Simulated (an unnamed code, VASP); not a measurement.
# Cross-check of AlP between VASP and the unnamed code, part 2 of 3

Aim: how closely do two programs agree when they are given the same cell, functional and k mesh? The cell is taken from a series of runs on this material, whose earlier steps may have relaxed, scaled, displaced or heated it; both programs get it as it stands.

VASP 6.6.1 and the unnamed code.

So far: The structure; the unnamed code: zone-centre phonons, LDA.

## (3) VASP: zone-centre phonons, LDA

Level of this step: LDA; plane waves and PAW (Al, P) (VASP).

The same cell, functional (in two slightly different forms) and mesh now go to VASP, with its own data sets.

Lines of VASP's logs that name or quote its potential files are left out.

Input file INCAR:

```
SYSTEM = AlP
PREC = Accurate
ENCUT = 500
EDIFF = 1E-08
NELM = 120
ISMEAR = 0
SIGMA = 0.01
LREAL = .FALSE.
ALGO = Normal
GGA = CA
NBANDS = 14
LORBIT = 11
LWAVE = .FALSE.
LCHARG = .FALSE.
ISIF = 2
IBRION = 8
LEPSILON = .TRUE.
LASPH = .TRUE.
GGA_COMPAT = .FALSE.
EFERMI = MIDGAP
KPAR = 2
```

Input file POSCAR:

```
AlP
1.0
    3.8296802308     -0.0000000003      0.0000000000
   -1.9148401151      3.3166003684      0.0000000000
    0.0000000000      0.0000000000      6.2898208070
Al P
2 2
Direct
    0.3333333333      0.6666666667      0.0001302650
    0.6666666667      0.3333333333      0.5001302650
    0.3333333333      0.6666666667      0.3748697350
    0.6666666667      0.3333333333      0.8748697350
```

Input file KPOINTS:

```
Automatic mesh
0
Gamma
9 9 4
0 0 0
```

The projector-augmented-wave data sets are Al and P (LDA family, release 64).

The run is started by

```console
$ mpirun -np 2 vasp_std
```

The program printed:

```text
[banner, memory and clock lines left out]
running    2 mpi-ranks, on    1 nodes
 distrk:  each k-point on    1 cores,    2 groups
 distr:  one band on    1 cores,    1 groups

 POSCAR found type information on POSCAR AlP
 POSCAR found :  2 types and       4 ions
 LDA part: xc-table for (Slater(with rela. corr.)+CA(PZ))
 , standard interpolation
 POSCAR, INCAR and KPOINTS ok, starting setup
 FFT: planning ... GRIDC
 FFT: planning ... GRID_SOFT
 FFT: planning ... GRID
 WAVECAR not read
 entering main loop
       N       E                     dE             d eps       ncg     rms          rms(c)
DAV:   1     0.351453739952E+02    0.35145E+02   -0.59731E+03  1008   0.911E+02
DAV:   2    -0.205513808489E+02   -0.55697E+02   -0.50973E+02  1396   0.135E+02
DAV:   3    -0.236516903775E+02   -0.31003E+01   -0.30792E+01  1400   0.323E+01
DAV:   4    -0.236929275557E+02   -0.41237E-01   -0.41220E-01  1182   0.473E+00
DAV:   5    -0.236937440703E+02   -0.81651E-03   -0.81643E-03  1398   0.644E-01    0.668E+00
DAV:   6    -0.229562487573E+02    0.73750E+00   -0.10634E+00  1104   0.481E+00    0.420E+00
DAV:   7    -0.228219480174E+02    0.13430E+00   -0.40680E-01  1284   0.303E+00    0.184E+00
DAV:   8    -0.228128591042E+02    0.90889E-02   -0.37455E-02  1110   0.106E+00    0.272E-01
DAV:   9    -0.228124010515E+02    0.45805E-03   -0.22240E-03  1284   0.282E-01    0.740E-02
DAV:  10    -0.228124315824E+02   -0.30531E-04   -0.87223E-05  1254   0.584E-02    0.161E-02
DAV:  11    -0.228124315303E+02    0.52114E-07   -0.15535E-05  1320   0.210E-02    0.219E-02
DAV:  12    -0.228124306075E+02    0.92276E-06   -0.54809E-06  1230   0.116E-02    0.495E-03
DAV:  13    -0.228124305259E+02    0.81689E-07   -0.31316E-07  1278   0.335E-03    0.113E-03
DAV:  14    -0.228124305266E+02   -0.70258E-09   -0.12443E-08   942   0.684E-04
   1 F= -.22812431E+02 E0= -.22812431E+02  d E =0.000000E+00
 Linear response reoptimize wavefunctions to high precision
DAV:   1    -0.228124305254E+02    0.11350E-08   -0.59090E-09  1254   0.419E-04
DAV:   2    -0.228124305255E+02   -0.62528E-10   -0.21688E-10   756   0.101E-04
 Linear response G [H, r] |phi>, progress :
  Direction:   1
       N       E                     dE             d eps       ncg     rms
RMM:   1    -0.711561738663E+02   -0.71156E+02    0.10198E+02  2599   0.625E+01
RMM:   2    -0.499115119323E+02    0.21245E+02   -0.92424E+00  1771   0.181E+01
RMM:   3    -0.499401850846E+02   -0.28673E-01   -0.29939E-01  1784   0.334E+00
RMM:   4    -0.499386499137E+02    0.15352E-02   -0.87520E-03  1854   0.573E-01
RMM:   5    -0.499386744965E+02   -0.24583E-04   -0.49764E-04  1895   0.108E-01
RMM:   6    -0.499386685287E+02    0.59678E-05   -0.49789E-05  1946   0.238E-02
RMM:   7    -0.499386670985E+02    0.14302E-05   -0.22935E-05  1951   0.535E-03
RMM:   8    -0.499386665426E+02    0.55587E-06   -0.51194E-05  2003   0.153E-03
RMM:   9    -0.499386668119E+02   -0.26923E-06    0.46451E-05  1872   0.674E-04
RMM:  10    -0.499386662310E+02    0.58088E-06   -0.88338E-05  1483   0.474E-04
RMM:  11    -0.499386667741E+02   -0.54309E-06   -0.13134E-04  1239   0.436E-04
RMM:  12    -0.499386662468E+02    0.52724E-06   -0.36889E-05  1151   0.431E-04
RMM:  13    -0.499386667632E+02   -0.51640E-06   -0.30454E-05  1076   0.426E-04
RMM:  14    -0.499386663772E+02    0.38607E-06   -0.49329E-05   960   0.423E-04
 Linear response G [H, r] |phi>, progress :
  Direction:   2
       N       E                     dE             d eps       ncg     rms
RMM:   1    -0.861915176009E+02   -0.86192E+02   -0.85983E+01  2500   0.609E+01
RMM:   2    -0.648662170811E+02    0.21325E+02   -0.84495E+00  1770   0.177E+01
RMM:   3    -0.649064309631E+02   -0.40214E-01   -0.26244E-01  1769   0.316E+00
RMM:   4    -0.649054831357E+02    0.94783E-03   -0.72071E-03  1853   0.551E-01
RMM:   5    -0.649055632169E+02   -0.80081E-04   -0.34035E-04  1884   0.102E-01
RMM:   6    -0.649055625338E+02    0.68315E-06   -0.24063E-05  1922   0.222E-02
RMM:   7    -0.649055619352E+02    0.59854E-06    0.27047E-06  1936   0.496E-03
RMM:   8    -0.649055618609E+02    0.74343E-07    0.37799E-06  1965   0.145E-03
RMM:   9    -0.649055617284E+02    0.13253E-06    0.35997E-06  1830   0.687E-04
RMM:  10    -0.649055618864E+02   -0.15803E-06    0.28451E-06  1466   0.509E-04
RMM:  11    -0.649055618012E+02    0.85194E-07    0.25256E-06  1181   0.479E-04
RMM:  12    -0.649055618697E+02   -0.68528E-07    0.84731E-06  1117   0.469E-04
RMM:  13    -0.649055618036E+02    0.66148E-07    0.66980E-06  1017   0.468E-04
 Linear response G [H, r] |phi>, progress :
  Direction:   3
       N       E                     dE             d eps       ncg     rms
RMM:   1    -0.882366444788E+02   -0.88237E+02   -0.54616E+01  2483   0.612E+01
RMM:   2    -0.571080293725E+02    0.31129E+02   -0.99337E+00  1689   0.175E+01
RMM:   3    -0.571148177762E+02   -0.67884E-02   -0.28991E-01  1734   0.317E+00
RMM:   4    -0.571137221513E+02    0.10956E-02   -0.63559E-03  1796   0.519E-01
[...]
RMM:   5    -0.174812907923E+01   -0.25622E-01   -0.51413E-03  4666   0.398E-01    0.581E-02
RMM:   6    -0.174861534917E+01   -0.48627E-03   -0.20608E-04  4845   0.770E-02    0.314E-02
RMM:   7    -0.174976392131E+01   -0.11486E-02   -0.13851E-04  4863   0.513E-02    0.132E-02
[...]
RMM:   9    -0.178761173821E+01    0.69320E-05    0.19148E-07  1841   0.265E-03    0.441E-04
RMM:  10    -0.178763432243E+01   -0.22584E-04    0.10510E-06  1847   0.530E-04    0.128E-04
RMM:  11    -0.178762852513E+01    0.57973E-05   -0.26041E-07  1914   0.304E-04    0.563E-05
RMM:  12    -0.178763049752E+01   -0.19724E-05   -0.61215E-07  1581   0.128E-04    0.221E-05
RMM:  13    -0.178763020171E+01    0.29580E-06    0.40517E-08   850   0.546E-05    0.564E-06
 change of polarisation eV/A/(eV/A) component  3 :    -0.394    -0.313     3.347
 dielectric tensor                  component  3 :    -0.893    -0.708     8.581
 Linear response DOF=           4
 Linear response progress:
  Degree of freedom:   1/  4
       N       E                     dE             d eps       ncg     rms          rms(c)
RMM:   1    -0.774108926821E-02   -0.77411E-02    0.45416E-04 11153   0.605E-01
RMM:   2    -0.622753945699E-02    0.15135E-02   -0.67044E-04  7413   0.154E-01    0.748E-02
RMM:   3    -0.615338729334E-02    0.74152E-04   -0.40061E-05  7910   0.396E-02    0.428E-02
RMM:   4    -0.615821483224E-02   -0.48275E-05   -0.33001E-05  7634   0.347E-02    0.829E-03
RMM:   5    -0.614726440004E-02    0.10950E-04   -0.63410E-06  8052   0.107E-02    0.132E-03
RMM:   6    -0.614807220949E-02   -0.80781E-06    0.10030E-06  8253   0.190E-03    0.534E-04
RMM:   7    -0.614636966324E-02    0.17025E-05   -0.84545E-07  8349   0.702E-04    0.127E-04
RMM:   8    -0.614620014508E-02    0.16952E-06   -0.89598E-07  8416   0.228E-04    0.433E-05
RMM:   9    -0.614621635697E-02   -0.16212E-07   -0.18236E-07  8392   0.661E-05    0.660E-06
RMM:  10    -0.614621453299E-02    0.18240E-08   -0.54838E-08  8689   0.177E-05    0.281E-06
 first order change of Fermi-energy  -0.48140E+00
 force on displaced ion       1 direction 1 : -10.222  -0.000   0.000
 Born effective charge ion    1 direction 1 :   2.149  -0.000   0.000
 Linear response progress:
  Degree of freedom:   2/  4
       N       E                     dE             d eps       ncg     rms          rms(c)
RMM:   1    -0.122894361449E-01   -0.12289E-01    0.11787E-02  3202   0.718E-01
RMM:   2    -0.973218595057E-02    0.25573E-02   -0.10557E-03  1970   0.212E-01    0.914E-02
RMM:   3    -0.952420563282E-02    0.20798E-03   -0.78929E-05  2075   0.597E-02    0.503E-02
RMM:   4    -0.944098292232E-02    0.83223E-04    0.72986E-05  2158   0.385E-02    0.198E-02
RMM:   5    -0.942610695161E-02    0.14876E-04    0.75565E-05  2147   0.183E-02    0.336E-03
RMM:   6    -0.943397269618E-02   -0.78657E-05    0.18547E-05  2115   0.433E-03    0.158E-03
RMM:   7    -0.943456501091E-02   -0.59231E-06    0.30605E-06  2146   0.144E-03    0.491E-04
RMM:   8    -0.943491930799E-02   -0.35430E-06    0.65565E-07  2189   0.468E-04    0.989E-05
RMM:   9    -0.943507713999E-02   -0.15783E-06    0.60379E-07  2248   0.145E-04    0.346E-05
RMM:  10    -0.943513929275E-02   -0.62153E-07    0.28965E-07  2151   0.453E-05    0.766E-06
RMM:  11    -0.943514548447E-02   -0.61917E-08    0.14227E-07  2265   0.182E-05    0.350E-06
RMM:  12    -0.943514644906E-02   -0.96459E-09    0.65970E-08  2150   0.990E-06    0.105E-06
 first order change of Fermi-energy   0.61835E+00
 force on displaced ion       1 direction 3 :  -0.000  -0.000 -12.271
 Born effective charge ion    1 direction 3 :   0.000   0.000   2.326
 Linear response progress:
  Degree of freedom:   3/  4
       N       E                     dE             d eps       ncg     rms          rms(c)
RMM:   1    -0.516851140738E-01   -0.51685E-01    0.34190E-02 10913   0.146E+00
RMM:   2    -0.496473658850E-01    0.20377E-02   -0.17311E-03  7254   0.248E-01    0.115E-01
RMM:   3    -0.498865853630E-01   -0.23922E-03   -0.27059E-04  7577   0.734E-02    0.605E-02
RMM:   4    -0.503375498624E-01   -0.45096E-03   -0.21120E-04  7551   0.567E-02    0.145E-02
RMM:   5    -0.503071132119E-01    0.30437E-04   -0.12166E-05  8189   0.168E-02    0.603E-03
RMM:   6    -0.503094754514E-01   -0.23622E-05   -0.71798E-07  8389   0.253E-03    0.487E-03
RMM:   7    -0.503184179012E-01   -0.89424E-05   -0.41718E-07  8081   0.160E-03    0.738E-04
RMM:   8    -0.503189183651E-01   -0.50046E-06    0.35869E-07  8500   0.398E-04    0.186E-04
RMM:   9    -0.503183681012E-01    0.55026E-06    0.27313E-07  8510   0.132E-04    0.323E-05
RMM:  10    -0.503187489901E-01   -0.38089E-06    0.76527E-08  8233   0.666E-05    0.166E-05
RMM:  11    -0.503186894340E-01    0.59556E-07    0.92830E-08  8778   0.279E-05    0.737E-06
RMM:  12    -0.503187087596E-01   -0.19326E-07   -0.76609E-09  8614   0.180E-05    0.127E-06
RMM:  13    -0.503187093530E-01   -0.59340E-09    0.13184E-08  7251   0.153E-05    0.658E-07
 first order change of Fermi-energy  -0.27967E+00
 force on displaced ion       3 direction 1 : -10.375  -0.001  -0.000
 Born effective charge ion    3 direction 1 :  -2.171   0.000  -0.000
 Linear response progress:
  Degree of freedom:   4/  4
       N       E                     dE             d eps       ncg     rms          rms(c)
RMM:   1    -0.645754615663E-01   -0.64575E-01    0.46812E-02  2712   0.150E+00
RMM:   2    -0.616682366383E-01    0.29072E-02   -0.30227E-03  1904   0.285E-01    0.114E-01
RMM:   3    -0.616487792541E-01    0.19457E-04   -0.90335E-04  1992   0.946E-02    0.546E-02
RMM:   4    -0.618159176925E-01   -0.16714E-03   -0.19960E-04  2084   0.413E-02    0.220E-02
RMM:   5    -0.618636828197E-01   -0.47765E-04   -0.49288E-05  2067   0.173E-02    0.623E-03
RMM:   6    -0.618806156824E-01   -0.16933E-04   -0.14128E-05  2110   0.559E-03    0.269E-03
RMM:   7    -0.618688665040E-01    0.11749E-04    0.25215E-06  2103   0.243E-03    0.818E-04
RMM:   8    -0.618714297088E-01   -0.25632E-05    0.90995E-08  2208   0.545E-04    0.241E-04
RMM:   9    -0.618728375591E-01   -0.14079E-05   -0.37944E-07  2170   0.309E-04    0.643E-05
RMM:  10    -0.618729029951E-01   -0.65436E-07   -0.23845E-07  2266   0.911E-05    0.207E-05
RMM:  11    -0.618727723768E-01    0.13062E-06    0.27032E-07  2192   0.373E-05    0.706E-06
RMM:  12    -0.618727524222E-01    0.19955E-07   -0.10161E-07  2260   0.200E-05    0.339E-06
RMM:  13    -0.618727325426E-01    0.19880E-07   -0.56967E-08  2130   0.162E-05    0.125E-06
RMM:  14    -0.618727312366E-01    0.13059E-08   -0.60658E-08  1922   0.139E-05    0.443E-07
 first order change of Fermi-energy  -0.61839E+00
 force on displaced ion       3 direction 3 :   0.000   0.000 -12.433
 Born effective charge ion    3 direction 3 :   0.000   0.000  -2.304
 Born effective charges drift removed
 Linear response finished
```

(Continued in part 3 of 3.)

[Lines on the potential files, build, host, timing and source positions are cut from VASP's logs without a mark.]

[Logs are printed without paths, hosts, clocks, repeated set-up lines and the standing remarks that a program may print on its own settings, such as how far it seeks lower states.]

[Hosts, paths, dates, database ids (printed as entryN), source tags and the programs' standing remarks are cut or masked in the printed files.]

[VASP runs that did not converge can be left out without a line of their own.]
